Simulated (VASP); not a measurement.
# InP (P1) in VASP: a series of runs, part 2 of 2

VASP 6.6.1. The steps go on from the part before.

**3. Single point, PBEsol (dynamics (nvt langevin) at 200 K, volume x 1.0, from the last frame before)**

The input, INCAR:

```
SYSTEM = InP
ALGO     = Normal         ! electronic algorithm
EDIFF    = 1E-6           ! SCF threshold, eV
ENCUT    = 520            ! plane-wave cutoff, eV
GGA      = PS             ! functional
ISIF     = 2              ! what is computed and relaxed
ISMEAR   = -1             ! smearing method
LASPH    = .True.         ! aspherical terms in the spheres
LCHARG   = .True.         ! write CHGCAR
LELF     = .True.         ! ELF
LREAL    = Auto         
LVHAR    = .True.       
LWAVE    = .False.        ! write WAVECAR
NBANDS   = 86             ! bands
NELM     = 100            ! most SCF steps
PREC     = Accurate       ! precision mode
SIGMA    = 0.05           ! smearing width, eV
```

The input, KPOINTS:

```
Automatic mesh
0
Gamma
  2 2 2
  0.5 0.5 0.5
```

The input, POSCAR:

```
InP
1.0
    0.0000000000      5.7100000000     -5.7100000000
   -5.7100000000      0.0000000000     -5.7100000000
   -5.7100000000      5.7100000000      0.0000000000
In P
8 8
Direct
    0.4997847636      0.4886954466     -0.0075493870
   -0.0141783713      0.5022000876     -0.0082535026
    0.4934725044      0.0065940455      0.0200143608
    0.0002529772     -0.0144310858      0.0154174256
    0.4980413310      0.4818625219      0.5110994746
   -0.0274648862      0.5168223292      0.4921680385
    0.4946672504      0.0339117338      0.4893196147
    0.0078238179     -0.0050211909      0.5004299475
    0.7475239054      0.7134200525      0.2577324869
    0.2778020140      0.7391226795      0.2495450963
    0.7587724168      0.2294463222      0.2317475482
    0.2545012259      0.2243625219      0.2821809107
    0.7563253940      0.7637507881      0.7138336252
    0.2351568301      0.7251405429      0.7963757443
    0.7357451839      0.2293353765      0.7658439580
    0.2476799475      0.2623002627      0.7386407180
```

Potentials or basis: VASP PAW PBE potentials, release 64 (In_d, P).

Started as:

```bash
cat potpaw_PBE.64/In_d/POTCAR potpaw_PBE.64/P/POTCAR > POTCAR
mpirun -np 1 vasp_std > vasp.out
```

OUTCAR:

```text
SYSTEM = InP
   EDIFF = 1E-6
   ENCUT = 520
   GGA = PS
   ISIF = 2
   ISMEAR = -1
   LASPH = .True.
   LREAL = Auto
   NELM = 100
   PREC = Accurate

 ion  position               nearest neighbor table
   1  0.500  0.489  0.992-  14 2.65  15 2.78  11 2.85  10 2.91  12 2.92  13 3.04   3 3.81   7 3.85
                             5 3.92   6 3.93   2 3.98
   2  0.986  0.502  0.992-  14 2.72   9 2.73  16 2.82  11 2.86  13 2.90  12 3.19   1 3.98   8 3.98
                             5 4.01   4 4.02
   3  0.493  0.007  0.020-  15 2.66  12 2.75  10 2.77   9 2.83  16 3.01  13 3.15   1 3.81   8 3.90
                             7 3.91   5 3.98   4 3.99
   4  0.000  0.986  0.015-  11 2.63  14 2.74  10 2.93  15 2.94  16 3.00   9 3.00   6 3.82   7 3.97
                             8 3.99   3 3.99   2 4.02
   5  0.498  0.482  0.511-  16 2.69   9 2.75  10 2.76  15 2.81  14 3.02  11 3.04   7 3.72   6 3.90
                             1 3.92   3 3.98   2 4.01
   6  0.973  0.517  0.492-   9 2.64  13 2.68  12 2.90  16 2.98  15 3.00  10 3.04   4 3.82   5 3.90
                             1 3.93
   7  0.495  0.034  0.489-  12 2.57  11 2.65  16 2.73  13 2.79   9 3.18  14 3.26   5 3.72   1 3.85
                             3 3.91   4 3.97
   8  0.008  0.995  0.500-  12 2.72  13 2.77  15 2.86  10 2.90  11 2.96  14 3.00   3 3.90   2 3.98
                             4 3.99
   9  0.748  0.713  0.258-   6 2.64   2 2.73   5 2.75   3 2.83   4 3.00   7 3.18
  10  0.278  0.739  0.250-   5 2.76   3 2.77   8 2.90   1 2.91   4 2.93   6 3.04
  11  0.759  0.229  0.232-   4 2.63   7 2.65   1 2.85   2 2.86   8 2.96   5 3.04
  12  0.255  0.224  0.282-   7 2.57   8 2.72   3 2.75   6 2.90   1 2.92   2 3.19
  13  0.756  0.764  0.714-   6 2.68   8 2.77   7 2.79   2 2.90   1 3.04   3 3.15
  14  0.235  0.725  0.796-   1 2.65   2 2.72   4 2.74   8 3.00   5 3.02   7 3.26
  15  0.736  0.229  0.766-   3 2.66   1 2.78   5 2.81   8 2.86   4 2.94   6 3.00
  16  0.248  0.262  0.739-   5 2.69   7 2.73   2 2.82   6 2.98   4 3.00   3 3.01

  LATTYP: Found a face centered cubic cell.
 ALAT       =    11.4200000000

  Lattice vectors:

 A1 = (   0.0000000000,   5.7100000000,  -5.7100000000)
 A2 = (  -5.7100000000,   0.0000000000,  -5.7100000000)
 A3 = (  -5.7100000000,   5.7100000000,   0.0000000000)

Analysis of symmetry for initial positions (statically):
=====================================================================
 Subroutine PRICEL returns:
 Original cell was already a primitive cell.
[... 172 lines left out ...]
 non-spin polarized calculation
  energy-cutoff  :      520.00
  volume of cell :      372.34
 maximum number of plane-waves:     10036
   NGX = 29   NGY = 29   NGZ = 29

 number of electron     143.9999996 magnetization

 Free energy of the ion-electron system (eV)
  ---------------------------------------------------
  ext. energy  EPLUGINS =         0.00000000
  ---------------------------------------------------
  free energy    TOTEN  =       -68.98631298 eV

  energy without entropy =      -68.92592338  energy(sigma->0) =      -68.95611818

 E-fermi :   5.9889     XC(G=0): -10.1199

 val. band max:        5.9791719867   @ k =   0.5000   0.0000  -0.2500
 cond. band min:       6.0003722407   @ k =   0.0000   0.5000  -0.2500
 fundamental gap:      0.0212002540
 Fermi energy:         5.9889142177

 k-point     1 :       0.2500    0.2500    0.2500
  band No.  band energies     occupation
      1      -8.4452      2.00000
      2      -8.4284      2.00000
      3      -8.3979      2.00000
      4      -8.3006      2.00000
      5      -8.2932      2.00000
      6      -8.2718      2.00000
[... 1381 lines left out ...]
     83       9.7292      0.00000
     84       9.7781      0.00000
 [bands above 84 left out]

------------------------ aborting loop because EDIFF is reached ----------------------------------------

  FORCE on cell =-STRESS in cart. coord.  units (eV):
  Direction    XX          YY          ZZ          XY          YZ          ZX
  --------------------------------------------------------------------------------------
  -------------------------------------------------------------------------------------
  Total      -15.9406149    -16.1102521    -15.6304034     -0.5964233      0.3495333     -0.0893652
  in kB      -68.5926104    -69.3225611    -67.2577676     -2.5664150      1.5040451     -0.3845391
  external PRESSURE =     -68.3909797 kB  Pullay stress =       0.0000000 kB

 VOLUME and BASIS-vectors are now :
 -----------------------------------------------------------------------------
  energy-cutoff  :      520.00
  volume of cell :      372.34
      direct lattice vectors                 reciprocal lattice vectors
     0.000000000  5.710000000 -5.710000000     0.087565674  0.087565674 -0.087565674
    -5.710000000  0.000000000 -5.710000000    -0.087565674 -0.087565674 -0.087565674
    -5.710000000  5.710000000  0.000000000    -0.087565674  0.087565674  0.087565674

 POSITION                                       TOTAL-FORCE (eV/Angst)
 -----------------------------------------------------------------------------------
     -8.45734      8.52066     -5.64422        -0.247055      0.284552     -0.162312
     -8.53044     11.29191     -8.49660        -0.060251     -0.076423     -0.024195
     -0.15193      2.93201     -2.85538         0.212599     -0.233842      0.342342
     -5.71563      0.08948     -5.62904         0.428119      0.018449     -0.027173
     -5.66981      5.76219     -5.59525        -0.171425     -0.024551     -0.208997
     -5.76133      8.36345     -8.50423         0.125449      0.574361     -0.170704
[... 8 lines left out ...]
     -5.68247      8.57407     -5.51061         0.115934     -0.074788     -0.213677
     -5.71537      5.63189     -2.91199        -0.310674      0.017791      0.254969
 -----------------------------------------------------------------------------------
    total drift:                               -0.007049     -0.005513     -0.000756

  FREE ENERGIE OF THE ION-ELECTRON SYSTEM (eV)
  ---------------------------------------------------
  free  energy   TOTEN  =       -68.9863129824 eV

  energy  without entropy=      -68.9259233765  energy(sigma->0) =      -68.95611818
```

stdout:

```text
POSCAR found type information on POSCAR InP
 POSCAR found :  2 types and      16 ions
 scaLAPACK will be used
 -----------------------------------------------------------------------------
|                                                                             |
|                                                                             |
|     You enforced a specific xc type in the INCAR file but a different       |
|     I HOPE YOU KNOW WHAT YOU ARE DOING!                                     |
|                                                                             |
 -----------------------------------------------------------------------------

 LDA part: xc-table for (Slater+PW92), standard interpolation
 POSCAR, INCAR and KPOINTS ok, starting setup
 FFT: planning ... GRIDC
 FFT: planning ... GRID_SOFT
 FFT: planning ... GRID
 WAVECAR not read
 entering main loop
```

Run time: 12 min. Hardware: 1 thread of Intel Xeon Platinum 8488C (Sapphire Rapids), shared host; peak memory 0.65 GiB.

Results:

```
Free energy            : -68.9863 eV
Pressure               : -6.8 GPa
Largest force          : 0.803 eV/Å
Band gap on the k mesh : zero (band 72 reaches 6.08 eV, above the bottom of band 73 at 5.80 eV)
```

Forces on the atoms (eV/Å):
```
In  -0.247  0.285 -0.162
In  -0.060 -0.076 -0.024
In   0.213 -0.234  0.342
In   0.428  0.018 -0.027
In  -0.171 -0.025 -0.209
In   0.125  0.574 -0.171
In   0.094  0.632  0.487
In   0.097  0.016  0.129
P    0.054 -0.114  0.064
P    0.015 -0.217 -0.059
P   -0.094  0.002 -0.588
P   -0.088 -0.418  0.145
P   -0.074 -0.035  0.195
P   -0.096 -0.352 -0.164
P    0.116 -0.075 -0.214
P   -0.311  0.018  0.255
```

Levels at points of the mesh, in eV from the Fermi level:
```tsv
k point	band 68	band 69	band 70	band 71	band 72	band 73	band 74	band 75	band 76	band 77
(0.25, 0.25, 0.25)	-0.87	-0.55	-0.45	-0.40	-0.32	-0.18	0.05	0.13	1.21	1.74
```

Caveat: the k points lie up to 0.48 Å⁻¹ apart; the PAW data sets were made with another functional, which shifts forces and pressure a little; spin-orbit coupling is left out, which moves the levels of the heavy elements.
